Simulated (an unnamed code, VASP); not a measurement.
# Cross-check of TaSe2 between VASP and the unnamed code

Wanted: the spread between two codes on one cell, functional and k mesh. Of the first pair: The structure shown is the start of the unnamed-code relaxation below; VASP solves that cell, so the two are compared at the walk's first step.

Main program and level: unnamed code; plane waves, with VASP 6.6.1 beside it; revPBE.

**1. The starting structure**

The cell holds 3 atoms: 1 Ta and 2 Se. Its edges and angles: a = 3.575 Å, b = 3.575 Å, c = 30.444 Å, α = 90.0°, β = 90.0°, γ = 60.0°. Vacuum lies along c. The height across the vacuum is the one that the program set for its solve, not the one typed.

**2. The unnamed code: relaxation, revPBE**

The unnamed code runs on its default PAW (the set named soft_2) files.

The two programs are compared at the cell with which this relaxation starts, whose forces are those of its first step.

The input, input.yaml:

```yaml
crystal:
  lattice:
    - [3.5747731388, -5.8e-09, 0.0]
    - [1.7873865744, 3.0958443481, 0.0]
    - [0.0, 0.0, 19.10141279]
  atoms:
    - { symbol: Ta, position: [0.6666666667, 0.6666666667, 0.50004597] }
    - { symbol: Se, position: [0.0, 0.0, 0.58699703] }
    - { symbol: Se, position: [0.0, 0.0, 0.41309491] }
  periodic: [true, true, false]
kpoints:
  mp_grid: { grid: [7, 7, 1] }
scf:
  occupations: { method: fermi_dirac, width: 0.05 }
hamiltonian:
  xc: revpbe
output:
  forces: true
  stress: true
  write_density: true
  write_potential: true
  elf: true
  volumetric_format: npy
relax:
  f_tol: 0.02
  max_steps: 50
  cell: {}
```

Run with:

```console
$ dft run input.yaml --threads 1 --pin off --max-ram 4096MiB --backend cpu --events-out ev --progress --plain --runs-dir out
```

Numbers of over 12 decimals in the logs are rounded to 6 here.

Log:

```text
Warning: crystal.periodic: the lattice vector that does not repeat stood 0.000° off the slab's normal, 19.101 Å along it as the deck builds it. The run solves the slab on a vector along the normal, 30.444 Å long, with every atom where it was (on the deck's vector they left 15.78 Å outside them, and the widest stretch free of ions among them is 1.66 Å). A fractional position that the run reports is one of the run's ce [...]
crystal.periodic: the lattice vector that does not repeat stood 0.000° off the slab's normal, 19.101 Å along it as the deck builds it. The run solves the slab on a vector along the normal, 30.444 Å long, with every atom where it was (on the deck's vector they left 15.78 Å outside them, and the widest stretch free of ions among them is 1.66 Å). A fractional position that the run reports is one of the run's cell, which [...]
Engine: dft, aarch64-unknown-linux-gnu
Pseudopotentials: kind: paw
Pseudopotential: Ta, paw, valence charge 13, recommended cutoff 420 eV (normal), Ta.paw
Pseudopotential: Se, paw, valence charge 16, recommended cutoff 420 eV (normal), Se.paw
Functional definition: revPBE
  parameter kappa = 1.245
  parameter beta = 0.066725
  exchange = pbe_x(kappa = kappa, mu = beta*pi^2/3)
  correlation = pbe_c(beta = beta)
Crystal: 3 atoms, lattice volume = 336.917 Å³
Basis set: ecut = 420 eV, 6467 PW (Γ), exchange–correlation on 48×48×432 points (8 copies of the dense FFT grid, shifted against one another)
Bands: 27, of which v1, the nominal top of the filled ones, is band 23 counted from 1 (22 counted from 0)
Symmetry: 12 space group operations
Space group: P-6m2 (ITA 187), of the structure as read, at distance tolerance 7.0e-5 Å
k-points: 8 of 49 (time reversal used)
Non-local potential: Ta, projectors of the file, l = 0: 3, l = 1: 2, l = 2: 2, l = 3: 1
Non-local potential: Se, projectors of the file, l = 0: 2, l = 1: 2, l = 2: 3, l = 3: 1
PAW form: soft (Blöchl's): semilocal exchange-correlation on the pseudo side does not see the compensation charge
PAW frozen core: Ta, regenerated for the run's functional, and the local potential with it (the file was generated under x = pbe(κ = 0.804, μ = 0.219515), c = pbe(β = 0.066725))
PAW frozen core: Se, regenerated for the run's functional, and the local potential with it (the file was generated under x = pbe(κ = 0.804, μ = 0.219515), c = pbe(β = 0.066725))
PAW one-centre angular grid: Ta, 590 points (default); XC on 64 Gauss nodes
PAW one-centre angular grid: Se, 590 points (default); XC on 64 Gauss nodes
Initial density: superposition of atomic densities (neutral atoms: chi_scale 0, normalization atom), corrected by the library's trained network
Initial wavefunctions: pseudopotential atomic-orbital guess
Functional: x = revpbe(κ = 1.245, μ = 0.219515), c = pbe(β = 0.066725)
[...]
preconditioner: auto → LDOS  [insulator: Δε(μ)=0.131 eV  Ē_g=8.116 eV  σ=0.050 eV  W_gap=0.56  n_scr=18 (ndim 8)  ℏωp=8.5 eV  f_vac=0.769  D(μ)=2.69/eV (n_scr^D=10)  ε∞_Penn≈2.1  β→1.0]
SCF iter   2: F=—  HF=-20890.459897 eV  |F-HF|=—  |Δ(HF+E_count)|=   6.28e-5  Δρ=1.21e-4  dr2=1.26e-4  ethr=1.07e-6  ⟨swp⟩=3.0  Hψ=334  notcnv=0
SCF iter   3: F=—  HF=-20890.459959 eV  |F-HF|=—  |Δ(HF+E_count)|=   6.19e-5  Δρ=2.66e-5  dr2=5.94e-6  ethr=2.81e-7  ⟨swp⟩=3.0  Hψ=322  notcnv=0
SCF iter   4: F=—  HF=-20890.459960 eV  |F-HF|=—  |Δ(HF+E_count)|=   9.03e-7  Δρ=8.35e-6  dr2=4.59e-7  ethr=1.32e-8  ⟨swp⟩=3.1  Hψ=347  notcnv=0
SCF iter   5: F=-20890.459960 eV  HF=-20890.459960 eV  |F-HF|=1.27e-7  |Δ(HF+E_count)|=   1.50e-7  Δρ=2.93e-6  dr2=4.10e-8  ethr=4.55e-10  ⟨swp⟩=15.2  Hψ=1931  notcnv=0
SCF 5 converged in 5 iterations: F = -20890.459960 eV  dr2 = 4.10e-8
relax step   5: F+E_penalty+E_count = -20890.45996000 eV  Δ(F+E_penalty+E_count) = -8.222e-4 eV  max|allowed force component| = 3.049e-4 eV/Å  Δτ_max = 0.0046 Å  P = +0.007 N/m  Ω = 321.525 Å³  energy of the carried Pulay correction = +4.493e-4 eV  fix = [c, alpha, beta]  reactions: c +0.000 N/m  (5 SCF iters, dr2 threshold 2.05e-7 eV, accepted)
Initial wavefunctions: pseudopotential atomic-orbital guess (no wavefunctions were taken with the density)
iter 1 solved again at ethr=8.00e-7 eV; its pass at ethr=3.10e-3 eV (dr2=3.60e-4 eV) is discarded
SCF iter   1: F=—  HF=-20890.459495 eV  |F-HF|=—  |Δ(HF+E_count)|=         —  Δρ=2.24e-5  dr2=2.99e-7  ethr=8.00e-7  ⟨swp⟩=6.2  Hψ=2107  notcnv=0
eigensolver tolerance schedule: the retry pair's looser diagonalisation over-reported the residual by 1201.96 of it (diagonalisation noise at 0.45 of the residual, at the tolerance the schedule requests for it); recorded, not acted on — ethr = c·dr2/N_el stays at c = 1.0e-1
preconditioner: auto → LDOS  [insulator: Δε(μ)=0.131 eV  Ē_g=8.112 eV  σ=0.050 eV  W_gap=0.56  n_scr=18 (ndim 8)  ℏωp=8.5 eV  f_vac=0.768  D(μ)=2.68/eV (n_scr^D=10)  ε∞_Penn≈2.1  β→1.0]
SCF iter   2: F=—  HF=-20890.459576 eV  |F-HF|=—  |Δ(HF+E_count)|=   8.08e-5  Δρ=4.02e-6  dr2=1.08e-7  ethr=6.65e-10  ⟨swp⟩=5.5  Hψ=698  notcnv=0
SCF iter   3: F=—  HF=-20890.459576 eV  |F-HF|=—  |Δ(HF+E_count)|=   2.32e-8  Δρ=1.74e-6  dr2=1.44e-8  ethr=2.40e-10  ⟨swp⟩=2.9  Hψ=428  notcnv=0
SCF iter   4: F=—  HF=-20890.459576 eV  |F-HF|=—  |Δ(HF+E_count)|=   1.22e-8  Δρ=4.64e-7  dr2=1.20e-9  ethr=3.20e-11  ⟨swp⟩=4.4  Hψ=529  notcnv=0
SCF iter   5: F=—  HF=-20890.459576 eV  |F-HF|=—  |Δ(HF+E_count)|=   7.05e-9  Δρ=1.77e-7  dr2=1.48e-10  ethr=2.67e-12  ⟨swp⟩=2.1  Hψ=294  notcnv=0
SCF iter   6: F=—  HF=-20890.459576 eV  |F-HF|=—  |Δ(HF+E_count)|=   2.76e-9  Δρ=4.97e-8  dr2=2.05e-11  ethr=1.00e-12  ⟨swp⟩=3.0  Hψ=468  notcnv=0
SCF iter   7: F=-20890.459576 eV  HF=-20890.459576 eV  |F-HF|=1.96e-10  |Δ(HF+E_count)|=  7.20e-10  Δρ=1.66e-8  dr2=9.60e-13  ethr=1.00e-12  ⟨swp⟩=12.9  Hψ=1434  notcnv=0
SCF 6 converged in 7 iterations: F = -20890.459576 eV  dr2 = 9.60e-13
relax step   6: F+E_penalty+E_count = -20890.45957572 eV  Δ(F+E_penalty+E_count) = +3.843e-4 eV  max|allowed force component| = 1.803e-4 eV/Å  Δτ_max = 0.0000 Å  P = +0.002 N/m  Ω = 321.525 Å³  fix = [c, alpha, beta]  reactions: c +0.000 N/m  stress off target by 2.27e-3 N/m on what of the cell is left free  SCF on the basis re-selected at this cell (its energy is not comparable with the rows above)  (7 SCF iters)
basis re-selected at this cell: Δ(F+E_penalty+E_count) = +3.843e-4 eV, ΔP = -0.004 N/m vs the last step (what re-selecting the basis moved, of the pressure what is left beyond the Pulay correction that the steps carried, after the strain that the cell walked since its last selection, with what the two solves' SCF thresholds leave and, on support functions, any second-order correction that the steps lacked; it is no m [...]
WARN: The output density's exchange-correlation potential varies sharply where the density is thin. Do not read a vacuum level from v_tot or v_xc, or from such a field of the output density. On a cell that repeats whose density bears no net charge and no dipole along the vacuum's axis use v_es (v_loc + v_h of the components); under efield.dipole_correction with no amplitude use v_es + v_field, which holds any externa [...]
SCF converged after 7 iterations
Free energy (F): -20890.459576 eV
Harris-Foulkes:  -20890.459576 eV  (|F-HF|=1.96e-10)
Internal energy: -20890.437623 eV  (E = F + TS)
E sigma→0 (E₀):  -20890.448599 eV
Entropy (-TS):   -0.021952 eV (-7.317 meV/atom)
Fermi energy:    -5.279648 eV
--- Per-component energies (eV) ---
  E_band       = -1610.172953
  E_kinetic    = 601.556115
  E_local      = -107560.640253  (includes V_loc(G=0)·N_el)
  E_nonlocal   = -1180.651884
  E_hartree    = 53300.368467
  E_xc         = -427.238237
  E_vxc        = -399.966427  (∫ρ·V_xc dr)
  E_paw        = -12235.334238  (= ΣΔE_a)
  E_vpaw       = 328.793665  (= ΣTr[D̂ρ^β])
  E_aug_tail   = -0.001005  (compensation charges beyond the density's cutoff)
  E_ewald      = 46611.917541
  E_core_change = -0.414130  (= ΣΔE_core)
  E_smearing   = -0.021952  (= −TS)
  E_closure    = -0.000000  (closes the sum)
  Σ components = -20890.459576   (vs F -20890.459576, Δ=0.00e0)
--- Forces (eV/Å), atoms counted from 1 ---
  atom   1  Ta     0.00000000     0.00000000     0.00000000
  atom   2  Se    -0.00000000     0.00000000    -0.00018027
  atom   3  Se    -0.00000000     0.00000000     0.00018027
  max |Σ_I F_I| component: 2.31e-17 eV/Å
--- 2D stress c σ (N/m, compression-positive) ---
        0.002270       0.000000      -0.000000
        0.000000       0.002270       0.000000
       -0.000000       0.000000       0.000000
  P = ½ c Tr σ = 0.0023 N/m
--- Band table (eV; the first three rows and the last of 8) ---
  k-point 0: bands = [... 19 lower, -6.8151, -6.2102, -6.2102, -4.5669, -2.1892, -2.1892, -2.0868, -2.0868]
  k-point 1: bands = [... 19 lower, -7.0296, -6.6138, -6.2557, -4.8084, -2.5737, -2.3968, -2.2988, -1.7162]
  k-point 2: bands = [... 19 lower, -7.2931, -6.6127, -6.5943, -5.5159, -2.5316, -2.5004, -1.9271, -0.9698]
  k-point 7: bands = [... 19 lower, -8.4335, -8.0155, -6.8957, -4.8722, -2.9128, -1.5762, -1.5657, -0.3366]
  the weakly bound empty levels are not read free of the cell's end (no_gap_told)
--- Relaxed structure (5 steps of the walk, 4 accepted, 1 SCFs on fresh bases) ---
  F+E_penalty+E_count = -20890.45957572 eV   max|allowed force component| = 1.803e-4 eV/Å   (the final SCF, on the basis selected at the relaxed cell)
  cell:  # Å, volume = 321.5254 Å³
    - [3.492164, -5.653026400962153e-9, 0]
    - [1.746082, 3.024303, 0]
    - [0, 0, 30.443552]
  atoms:
    - { symbol: Ta, position: [0.666667, 0.666667, 0.313747] }
    - { symbol: Se, position: [-4.9397208665658304e-17, -4.92353192835194e-17, 0.368897] }
    - { symbol: Se, position: [-4.928928241069731e-17, -4.945117179283619e-17, 0.258598] }
```

The job ended after 36 s (1 thread of Arm Neoverse V2, shared host; peak memory 0.47 GiB).

**3. VASP: single point, revPBE, start cell, pair 1**

The same cell, functional, mesh and smearing now go to VASP, with its own data sets.

Lines of VASP's logs that name or quote its potential files are left out.

The input, INCAR:

```
SYSTEM = TaSe2
PREC = Accurate
ENCUT = 400
EDIFF = 1E-06
NELM = 120
ISMEAR = -1
SIGMA = 0.05
LREAL = .FALSE.
ALGO = Normal
GGA = RE
NBANDS = 17
LASPH = .TRUE.
LORBIT = 11
LWAVE = .FALSE.
LCHARG = .FALSE.
ISIF = 2
LDIPOL = .TRUE.
IDIPOL = 3
DIPOL = 0.5 0.5 0.314
LVHAR = .TRUE.
GGA_COMPAT = .FALSE.
NELMDL = -8
```

The input, POSCAR:

```
TaSe2
1.0
    3.5747730000      0.0000000000      0.0000000000
    1.7873870000      3.0958440000      0.0000000000
    0.0000000000      0.0000000000     30.4435520000
Ta Se
1 2
Direct
    0.6666665734      0.6666666667      0.3137473577
    0.0000000000      0.0000000000      0.3683037052
    0.0000000000      0.0000000000      0.2591910431
```

The input, KPOINTS:

```
Automatic mesh
0
Gamma
7 7 1
0 0 0
```

Potentials, in the order of the species: Ta_pv and Se (PBE family, release 64).

Run with:

```console
$ mpirun -np 1 vasp_std
```

Log:

```text
[banner, memory and clock lines left out]
running    1 mpi-ranks, on    1 nodes
 distrk:  each k-point on    1 cores,    1 groups
 distr:  one band on    1 cores,    1 groups

 POSCAR found type information on POSCAR TaSe
 POSCAR found :  2 types and       3 ions
|                                                                             |
|               ----> ADVICE to this user running VASP <----                  |
|                                                                             |
|     You enforced a specific xc type in the INCAR file but a different       |
|     [... a line on the potential file left out ...]
|     I HOPE YOU KNOW WHAT YOU ARE DOING!                                     |
|                                                                             |

 LDA part: xc-table for (Slater+PW92), standard interpolation
 POSCAR, INCAR and KPOINTS ok, starting setup
 FFT: planning ... GRIDC
 FFT: planning ... GRID_SOFT
 FFT: planning ... GRID
 WAVECAR not read
 entering main loop
       N       E                     dE             d eps       ncg     rms          rms(c)
DAV:   1     0.105366395196E+03    0.10537E+03   -0.86431E+03   360   0.760E+02
DAV:   2    -0.945175485041E+01   -0.11482E+03   -0.11204E+03   352   0.163E+02
DAV:   3    -0.214908442908E+02   -0.12039E+02   -0.11986E+02   398   0.526E+01
DAV:   4    -0.216488276378E+02   -0.15798E+00   -0.15743E+00   381   0.734E+00
DAV:   5    -0.216518492226E+02   -0.30216E-02   -0.30138E-02   367   0.919E-01
DAV:   6    -0.216519385610E+02   -0.89338E-04   -0.89192E-04   367   0.154E-01
DAV:   7    -0.216519421185E+02   -0.35575E-05   -0.35571E-05   374   0.280E-02
DAV:   8    -0.216519422860E+02   -0.16752E-06   -0.16759E-06   350   0.557E-03    0.132E+01
DAV:   9    -0.204248764818E+02    0.12271E+01   -0.70451E+00   298   0.145E+01    0.588E+00
DAV:  10    -0.203274801324E+02    0.97396E-01   -0.11649E+00   293   0.533E+00    0.256E+00
DAV:  11    -0.202977548813E+02    0.29725E-01   -0.19997E-01   333   0.271E+00    0.391E-01
DAV:  12    -0.202960929836E+02    0.16619E-02   -0.81227E-03   342   0.627E-01    0.178E-01
DAV:  13    -0.202950549268E+02    0.10381E-02   -0.24996E-03   389   0.298E-01    0.642E-02
DAV:  14    -0.202947014094E+02    0.35352E-03   -0.26183E-04   382   0.927E-02    0.498E-02
DAV:  15    -0.202942433403E+02    0.45807E-03   -0.32062E-04   365   0.690E-02    0.283E-02
DAV:  16    -0.202942585549E+02   -0.15215E-04   -0.32713E-05   340   0.354E-02    0.961E-03
DAV:  17    -0.202941973319E+02    0.61223E-04   -0.97086E-05   349   0.391E-02    0.609E-03
DAV:  18    -0.202941967685E+02    0.56339E-06   -0.22967E-06   339   0.878E-03
   1 F= -.20294197E+02 E0= -.20283538E+02  d E =-.213168E-01
```

Hardware: 1 MPI rank of Intel Xeon Platinum 8375C at 2.90GHz (Ice Lake), shared host.

[end of part 1 of 2]

[Lines on the potential files, build, host, timing and source positions are cut from VASP's logs without a mark.]

[Logs are printed without paths, hosts, clocks, repeated set-up lines and the standing remarks that a program may print on its own settings, such as how far it seeks lower states.]

[Hosts, paths, dates, database ids (printed as entryN), source tags and the programs' standing remarks are cut or masked in the printed files.]

[VASP runs that did not converge can be left out without a line of their own.]
